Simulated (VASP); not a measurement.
# GaIr (Pm-3m) in VASP: a series of runs, part 2 of 2

VASP 6.6.1. The steps go on from the part before.

## (4) Single point, PBEsol (9.72 Å³/atom)

This run uses another cell than the first one, of 9.72 Å³/atom.

Contents of INCAR:

```
PREC = Accurate
ENCUT = 520
EDIFF = 1E-7
ISMEAR = -1
SIGMA = 0.05
LREAL = F
LASPH = T
NELM = 100
ALGO = Normal
ISIF = 2
LWAVE = F
LCHARG = F
GGA = PS
NBANDS = 18
```

Contents of KPOINTS:

```
regular mesh
0
Gamma
  12 12 12
```

Contents of POSCAR:

```
GaIr
1.0
    2.6890178730      0.0000000000      0.0000000000
    0.0000000000      2.6890178730      0.0000000000
    0.0000000000      0.0000000000      2.6890178730
Ga Ir
1 1
Direct
    0.0000000000      0.0000000000      0.0000000000
    0.5000000000      0.5000000000      0.5000000000
```

Potentials or basis: VASP PAW PBE potentials, release 64 (Ga_d, Ir).

On the command line:

```sh
cat potpaw_PBE.64/Ga_d/POTCAR potpaw_PBE.64/Ir/POTCAR > POTCAR
mpirun -np 1 vasp_std > vasp.out
```

OUTCAR:

```text
PREC = Accurate
   ENCUT = 520
   EDIFF = 1E-7
   ISMEAR = -1
   LREAL = F
   LASPH = T
   NELM = 100
   ISIF = 2
   GGA = PS

 ion  position               nearest neighbor table
   1  0.000  0.000  0.000-   2 2.33   2 2.33   2 2.33   2 2.33   2 2.33   2 2.33   2 2.33   2 2.33

   2  0.500  0.500  0.500-   1 2.33   1 2.33   1 2.33   1 2.33   1 2.33   1 2.33   1 2.33   1 2.33

  LATTYP: Found a simple cubic cell.
 ALAT       =     2.6890178730

  Lattice vectors:

 A1 = (   2.6890178730,   0.0000000000,   0.0000000000)
 A2 = (   0.0000000000,   2.6890178730,   0.0000000000)
 A3 = (   0.0000000000,   0.0000000000,   2.6890178730)

Analysis of symmetry for initial positions (statically):
=====================================================================
 Subroutine PRICEL returns:
 Original cell was already a primitive cell.

 Routine SETGRP: Setting up the symmetry group for a
 simple cubic supercell.

 Subroutine GETGRP returns: Found 48 space group operations
 (whereof 48 operations were pure point group operations)
 out of a pool of 48 trial point group operations.

The static configuration has the point symmetry O_h .

Analysis of symmetry for dynamics (positions and initial velocities):
=====================================================================
 Subroutine PRICEL returns:
 Original cell was already a primitive cell.

 Routine SETGRP: Setting up the symmetry group for a
 simple cubic supercell.

 Subroutine GETGRP returns: Found 48 space group operations
 (whereof 48 operations were pure point group operations)
 out of a pool of 48 trial point group operations.

The dynamic configuration has the point symmetry O_h .

 Subroutine INISYM returns: Found 48 space group operations
 (whereof 48 operations are pure point group operations),
 and found     1 'primitive' translations

[... 109 lines left out ...]
   ISMEAR =    -1;   SIGMA  =   0.05  broadening in eV -4-tet -1-fermi 0-gaus
   EFERMI_NEDOS =   21; number of points for ismear=-14 and -15
   IALGO  =     38    algorithm
   IMIX   =      4    mixing-type and parameters
     AMIX     =   0.40;   BMIX     =  1.00
     AMIX_MAG =   1.60;   BMIX_MAG =  1.00
  volume/ion in A,a.u.               =       9.72        65.61
  Fermi-wavevector in a.u.,A,eV,Ry     =   1.705907  3.223697 39.594572  2.910119
  Thomas-Fermi vector in A             =   2.785041
   LORBIT       =      0    0 simple, 1 ext, 2 COOP (PROOUT), +10 PAW based schemes
   GGA     = PS    functional components
   LHFCALC =     F    Hartree Fock is set to
   AEXX    =    0.0000 exact exchange contribution
   IVDW    =     0    specifies the selected vdW correction
   LEPSILON=     F    determine dielectric tensor
   LRPA    =     F    only Hartree local field effects (RPA)
 non-spin polarized calculation
  energy-cutoff  :      520.00
  volume of cell :       19.44
 maximum number of plane-waves:       552
 NGX is ok and might be reduce to    20
   NGX =  9   NGY =  9   NGZ =  9

 number of electron      22.0000012 magnetization

 Free energy of the ion-electron system (eV)
  ---------------------------------------------------
  ext. energy  EPLUGINS =         0.00000000
  ---------------------------------------------------
  free energy    TOTEN  =       -10.32984253 eV

  energy without entropy =      -10.32635197  energy(sigma->0) =      -10.32809725

 E-fermi :  16.5155     XC(G=0): -15.7327

 val. band max:       16.4773532008   @ k =   0.5000   0.5000   0.3333
 cond. band min:      16.5943966763   @ k =   0.5000   0.3333   0.0000
 fundamental gap:      0.1170434754
 Fermi energy:        16.5154758601

 k-point     1 :       0.0000    0.0000    0.0000
  band No.  band energies     occupation
      1      -1.3825      2.00000
      2      -1.3825      2.00000
      3      -1.1161      2.00000
      4      -0.5802      2.00000
      5      -0.5802      2.00000
      6      -0.5802      2.00000
[... 481 lines left out ...]
      5      -0.3631      2.00000
      6       4.3455      2.00000
[... 10 lines left out ...]
     17      32.0688      0.00000
     18      35.7428      0.00000

 [... further k-points ...]

------------------------ aborting loop because EDIFF is reached ----------------------------------------

  FORCE on cell =-STRESS in cart. coord.  units (eV):
  Direction    XX          YY          ZZ          XY          YZ          ZX
  --------------------------------------------------------------------------------------
  -------------------------------------------------------------------------------------
  Total       24.5164509     24.5164509     24.5164509      0.0000000      0.0000000     -0.0000000
  in kB     2020.1662759   2020.1662759   2020.1662759      0.0000000      0.0000000     -0.0000000
  external PRESSURE =    2020.1662759 kB  Pullay stress =       0.0000000 kB

 VOLUME and BASIS-vectors are now :
 -----------------------------------------------------------------------------
  energy-cutoff  :      520.00
  volume of cell :       19.44
      direct lattice vectors                 reciprocal lattice vectors
     2.689017873  0.000000000  0.000000000     0.371882987  0.000000000  0.000000000
     0.000000000  2.689017873  0.000000000     0.000000000  0.371882987  0.000000000
     0.000000000  0.000000000  2.689017873     0.000000000  0.000000000  0.371882987

 POSITION                                       TOTAL-FORCE (eV/Angst)
 -----------------------------------------------------------------------------------
      0.00000      0.00000      0.00000         0.000000      0.000000      0.000000
      1.34451      1.34451      1.34451         0.000000      0.000000      0.000000
 -----------------------------------------------------------------------------------
    total drift:                                0.000000      0.000000      0.000000

  FREE ENERGIE OF THE ION-ELECTRON SYSTEM (eV)
  ---------------------------------------------------
  free  energy   TOTEN  =       -10.3298425345 eV

  energy  without entropy=      -10.3263519749  energy(sigma->0) =      -10.32809725
```

OSZICAR:

```text
N       E                     dE             d eps       ncg     rms          rms(c)
DAV:   1     0.125120251858E+03    0.12512E+03   -0.10989E+04  3528   0.232E+03
DAV:   2    -0.435405475768E+01   -0.12947E+03   -0.12384E+03  3048   0.359E+02
DAV:   3    -0.108629022188E+02   -0.65088E+01   -0.64555E+01  3438   0.796E+01
DAV:   4    -0.109442418506E+02   -0.81340E-01   -0.81283E-01  3500   0.856E+00
DAV:   5    -0.109460622704E+02   -0.18204E-02   -0.18202E-02  3882   0.119E+00    0.319E+01
DAV:   6    -0.105164968109E+02    0.42957E+00   -0.34860E-01  3632   0.729E+00    0.159E+01
DAV:   7    -0.103413226106E+02    0.17517E+00   -0.64494E-02  3852   0.832E+00    0.336E+00
DAV:   8    -0.103301749762E+02    0.11148E-01   -0.10728E-02  3944   0.146E+00    0.813E-02
DAV:   9    -0.103298224953E+02    0.35248E-03   -0.93094E-04  4088   0.697E-01    0.404E-02
DAV:  10    -0.103298432484E+02   -0.20753E-04   -0.65343E-05  3364   0.802E-02    0.501E-02
DAV:  11    -0.103298425146E+02    0.73384E-06   -0.23506E-06  3924   0.251E-02    0.294E-03
DAV:  12    -0.103298425345E+02   -0.19968E-07   -0.14276E-07  2622   0.890E-03
   1 F= -.10329843E+02 E0= -.10328097E+02  d E =-.349056E-02
```

stdout:

```text
POSCAR found type information on POSCAR GaIr
 POSCAR found :  2 types and       2 ions
 scaLAPACK will be used
 -----------------------------------------------------------------------------
|                                                                             |
|                                                                             |
|     You enforced a specific xc type in the INCAR file but a different       |
|     I HOPE YOU KNOW WHAT YOU ARE DOING!                                     |
|                                                                             |
 -----------------------------------------------------------------------------

 LDA part: xc-table for (Slater+PW92), standard interpolation
 POSCAR, INCAR and KPOINTS ok, starting setup
 FFT: planning ... GRIDC
 FFT: planning ... GRID_SOFT
 FFT: planning ... GRID
 WAVECAR not read
 entering main loop
```

Run time: 8.8 s. Hardware: 1 thread of Intel Xeon 6975P-C (Granite Rapids), shared host; peak memory 0.15 GiB.

Results:

```yaml
Free_energy: -10.3298 eV
Pressure: 202.0 GPa
Band_gap_on_the_k_mesh: zero (bands 11 and 12 overlap by 1.01 eV)
```

Caveat: the cell stands under pressure; the PAW data sets were made with another functional, which shifts forces and pressure a little; spin-orbit coupling is left out, which moves the levels of the heavy elements.

## (5) Single point, PBEsol (11.11 Å³/atom)

This run uses another cell than the first one, of 11.11 Å³/atom.

Contents of INCAR:

```
SYSTEM = GaIr
  PREC = Accurate
  ENCUT = 520
  EDIFF = 1E-6
  ISMEAR = -1
  SIGMA = 0.05
  LREAL = .FALSE.
  LASPH = .TRUE.
  NELM = 100
  ALGO = Normal
  ISIF = 2
  LWAVE = .FALSE.
  LCHARG = .FALSE.
  GGA = PS
  NBANDS = 18
```

Contents of KPOINTS:

```
regular mesh
0
G
  12 12 12
  0 0 0
```

Contents of POSCAR:

```
GaIr
1.0
    2.8114109878      0.0000000000      0.0000000000
    0.0000000000      2.8114109878      0.0000000000
    0.0000000000      0.0000000000      2.8114109878
Ga Ir
1 1
Direct
    0.0000000000      0.0000000000      0.0000000000
    0.5000000000      0.5000000000      0.5000000000
```

On the command line:

```sh
cat potpaw_PBE.64/Ga_d/POTCAR potpaw_PBE.64/Ir/POTCAR > POTCAR
mpirun -np 1 vasp_std > vasp.out
```

Run time: 8.5 s. Hardware: 1 thread of Intel Xeon 6975P-C (Granite Rapids), shared host; peak memory 0.16 GiB.

It converged, with:

```yaml
Free_energy: -12.7630 eV
Pressure: 90.5 GPa
Band_gap_on_the_k_mesh: zero (bands 11 and 12 overlap by 0.91 eV)
```

Levels at points of the mesh, in eV from the Fermi level:
| k point | band 9 | band 10 | band 11 | band 12 | band 13 | band 14 |
| --- | --- | --- | --- | --- | --- | --- |
| (0.00, 0.00, 0.00) | -2.03 | -2.03 | -2.03 | 3.76 | 3.76 | 3.76 |
| (0.50, 0.00, 0.00) | -5.13 | -5.13 | -2.03 | 0.31 | 8.37 | 12.38 |
| (0.50, 0.50, 0.00) | -4.80 | -3.63 | -3.63 | -0.29 | 3.85 | 5.08 |
| (0.50, 0.50, 0.50) | -1.66 | -0.13 | -0.13 | 3.57 | 3.57 | 3.57 |

Caveat: the cell stands under pressure; the PAW data sets were made with another functional, which shifts forces and pressure a little; spin-orbit coupling is left out, which moves the levels of the heavy elements.

## (6) Overview

| cell | gap on the mesh (eV) | pressure (GPa) |
| --- | --- | --- |
| a = 2.554 Å, 2 atoms | none | 419.8 |
| a = 2.689 Å, 2 atoms | none | 202.0 |
| a = 2.811 Å, 2 atoms | none | 90.5 |

Alike in all rows: task single point; level PBEsol; potentials or basis VASP PAW PBE potentials, release 64 (Ga_d, Ir); no spin polarisation; k mesh 12 × 12 × 12; cutoff (eV) 520; smearing fermi-dirac 0.05 eV.

Caveats: the cell stands under pressure; the PAW data sets were made with another functional, which shifts forces and pressure a little; spin-orbit coupling is left out, which moves the levels of the heavy elements.

Total energies depend on the potentials used, so only differences within one code and one set of settings carry meaning.

The gap in the log of VASP goes by the Fermi energy; the results here count the filled bands.